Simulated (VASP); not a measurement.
# SbAs: how cutoff and mesh change the relaxed cell, part 2 of 2

How far does the relaxed cell of SbAs depend on cutoff and k mesh? The starting structure is a computed structure from the Materials Project. The first relaxation on each setting starts from this cell expanded by 3 % in volume.

VASP 6.6.1.

Results so far: reference 25.00 Å³ an atom; a cutoff of 210 eV 24.91 Å³ an atom; a 7×7×7 mesh 25.03 Å³ an atom.

## (5) Relaxation with a cutoff of 600 eV

Level of this step: PBEsol; plane waves and PAW (Sb, As) (VASP).

Against step 2 the input has ENCUT = 600. This run starts from the cell of an earlier relaxation, which isn't shown; the restart sets up the plane waves anew.

Contents of INCAR:

```
SYSTEM = SbAs
PREC = Accurate
ENCUT = 600
EDIFF = 1E-06
NELM = 100
ISMEAR = 1
SIGMA = 0.15
LREAL = .FALSE.
ALGO = Normal
GGA = PS
NBANDS = 11
LORBIT = 11
LWAVE = .FALSE.
LCHARG = .FALSE.
KPAR = 4
IBRION = 2
NSW = 50
ISIF = 3
EDIFFG = -0.004
```

Contents of POSCAR:

```
SbAs
1.0
    2.0306039831      1.1723697563      3.5003513199
   -2.0306039831      1.1723697563      3.5003513199
    0.0000000000     -2.3447395124      3.5003513199
Sb As
1 1
Direct
    0.7656604400      0.7656604400      0.7656604400
    0.2343415600      0.2343415600      0.2343415600
```

Contents of KPOINTS:

```
Automatic mesh
0
Gamma
14 14 14
0 0 0
```

PAW data sets: Sb and As (PBE family, release 64).

Run with:

```bash
> mpirun -np 4 vasp_std
```

What it wrote:

```text
[... set-up lines as in an earlier step ...]
 entering main loop
       N       E                     dE             d eps       ncg     rms          rms(c)
DAV:   1     0.356424298236E+02    0.35642E+02   -0.42039E+03  6336   0.825E+02
DAV:   2    -0.771117870942E+01   -0.43354E+02   -0.42073E+02  8664   0.119E+02
DAV:   3    -0.974555650645E+01   -0.20344E+01   -0.20171E+01  7714   0.292E+01
DAV:   4    -0.976234497532E+01   -0.16788E-01   -0.16784E-01  7173   0.301E+00
[...]
DAV:  10    -0.968974007723E+01   -0.72225E-06   -0.26096E-05  7503   0.332E-02    0.215E-02
DAV:  11    -0.968973942453E+01    0.65269E-06   -0.14402E-05  6906   0.157E-02    0.363E-03
DAV:  12    -0.968973922256E+01    0.20197E-06   -0.10382E-06  3720   0.639E-03
   1 F= -.96897392E+01 E0= -.96899469E+01  d E =-.968974E+01
[...]
reached required accuracy - stopping structural energy minimisation
```

It took 49 s on 4 MPI ranks of AMD EPYC 7R43, shared host; peak memory 1.4 GiB.

Parts of OUTCAR (step 5):

```text
  Total       -0.0018997     -0.0018997      0.0024215      0.0000000      0.0000000      0.0000000
  in kB       -0.0608759     -0.0608759      0.0775968      0.0000000      0.0000000      0.0000000
  external PRESSURE =      -0.0147183 kB  Pullay stress =       0.0000000 kB

 POSITION                                       TOTAL-FORCE (eV/Angst)
 -----------------------------------------------------------------------------------
      0.00000      0.00000      8.04024         0.000000      0.000000      0.003555
      0.00000      0.00000      2.46083         0.000000     -0.000000     -0.003555
 -----------------------------------------------------------------------------------
    total drift:                                0.000000     -0.000000     -0.000087

  FREE ENERGIE OF THE ION-ELECTRON SYSTEM (eV)
  ---------------------------------------------------
  free  energy   TOTEN  =        -9.6897392226 eV

  energy  without entropy=       -9.6903623345  energy(sigma->0) =       -9.68994693

[... 2 parts as in an earlier step ...]

[... 2 further parts left out ...]
[key lines of the parts left out:]
E-fermi :   6.6546
```

With a cutoff of 600 eV the cell ends at 24.999 Å³ an atom, +0.01 % from the reference.

## (6) Relaxation with an 18×18×18 mesh

Against step 2 the input has an 18×18×18 mesh. This run starts from the cell of an earlier relaxation, which isn't shown; the restart sets up the plane waves anew.

INCAR, as its differences from that of step 5:

```diff
@@ -2,3 +2,3 @@
 PREC = Accurate
-ENCUT = 600
+ENCUT = 450
 EDIFF = 1E-06
```

Contents of POSCAR:

```
SbAs
1.0
    2.0304467441      1.1722789744      3.5046120540
   -2.0304467441      1.1722789744      3.5046120540
    0.0000000000     -2.3445579485      3.5046120540
Sb As
1 1
Direct
    0.7657720538      0.7657720538      0.7657720538
    0.2342299462      0.2342299462      0.2342299462
```

Contents of KPOINTS:

```
Automatic mesh
0
Gamma
18 18 18
0 0 0
```

Run with:

```bash
> mpirun -np 4 vasp_std
```

What it wrote:

```text
[... set-up lines as in an earlier step ...]
 entering main loop
       N       E                     dE             d eps       ncg     rms          rms(c)
DAV:   1     0.294788959760E+02    0.29479E+02   -0.35717E+03 12760   0.655E+02
DAV:   2    -0.798520657124E+01   -0.37464E+02   -0.36130E+02 17464   0.109E+02
DAV:   3    -0.974697849181E+01   -0.17618E+01   -0.17448E+01 15401   0.263E+01
DAV:   4    -0.976044071037E+01   -0.13462E-01   -0.13461E-01 14526   0.270E+00
[...]
DAV:  10    -0.968719973174E+01   -0.65015E-06   -0.26795E-05 15052   0.334E-02    0.212E-02
DAV:  11    -0.968719914975E+01    0.58199E-06   -0.14341E-05 13918   0.156E-02    0.373E-03
DAV:  12    -0.968719893253E+01    0.21722E-06   -0.10320E-06  7496   0.631E-03
   1 F= -.96871989E+01 E0= -.96873835E+01  d E =-.968720E+01
[...]
reached required accuracy - stopping structural energy minimisation
```

Run time: 63 s. Hardware: 4 MPI ranks; peak memory 1.5 GiB.

From OUTCAR (step 6):

```text
  Total       -0.0069377     -0.0069377     -0.0029354      0.0000000     -0.0000000      0.0000000
  in kB       -0.2220816     -0.2220816     -0.0939651      0.0000000     -0.0000000      0.0000000
  external PRESSURE =      -0.1793761 kB  Pullay stress =       0.0000000 kB

 POSITION                                       TOTAL-FORCE (eV/Angst)
 -----------------------------------------------------------------------------------
      0.00000      0.00000      8.05120         0.000000     -0.000000     -0.000226
      0.00000      0.00000      2.46266         0.000000      0.000000      0.000226
 -----------------------------------------------------------------------------------
    total drift:                                0.000000     -0.000000     -0.000060

  FREE ENERGIE OF THE ION-ELECTRON SYSTEM (eV)
  ---------------------------------------------------
  free  energy   TOTEN  =        -9.6871989325 eV

  energy  without entropy=       -9.6877525086  energy(sigma->0) =       -9.68738346

[... 1 part as in an earlier step ...]

[... 3 further parts left out ...]
[key lines of the parts left out:]
E-fermi :   6.6173
```

With an 18×18×18 mesh the cell ends at 25.026 Å³ an atom, +0.11 % from the reference.

## (7) Comparison

```
               run  volume (Å³/atom)  change (%)  pressure left (GPa)  core minutes
         reference            24.997           -                  0.0          10.4
a cutoff of 210 eV            24.914       -0.33                  0.0          6.87
      a 7×7×7 mesh            25.029        0.13                  0.0          2.83
a cutoff of 600 eV            24.999        0.01                  0.0          20.3
  an 18×18×18 mesh            25.026        0.11                -0.02          24.2
```

Core minutes are wall time times ranks, summed over the relaxations behind a row (those for a bulk modulus apart), on shared hosts.

## (8) Outcome

| Property | Result |
| --- | --- |
| volume of the reference | 25.00 Å³/atom |
| volume against the reference, a cutoff of 210 eV | -0.33 % |
| volume against the reference, a 7×7×7 mesh | +0.13 % |
| volume against the reference, a cutoff of 600 eV | +0.01 % |
| volume against the reference, an 18×18×18 mesh | +0.11 % |

In words: The volume moves most with a cutoff of 210 eV: -0.33 % against the reference (450 eV, 14×14×14 mesh). On finer settings it changes by +0.01 % with a cutoff of 600 eV and +0.11 % with an 18×18×18 mesh. The bonds form layers, and no dispersion term is on, so the spacing between them is unreliable throughout. A cell that shrinks at the lower cutoff is the usual mark of Pulay stress, the error that a plane-wave basis makes when it is kept while the volume changes. Further runs on this material are not shown.

[Lines on the potential files, build, host, timing and source positions are cut from VASP's logs without a mark.]

[Logs are printed without paths, hosts, clocks, repeated set-up lines and the standing remarks that a program may print on its own settings, such as how far it seeks lower states.]

[Hosts, paths, dates, database ids (printed as entryN), source tags and the programs' standing remarks are cut or masked in the printed files.]
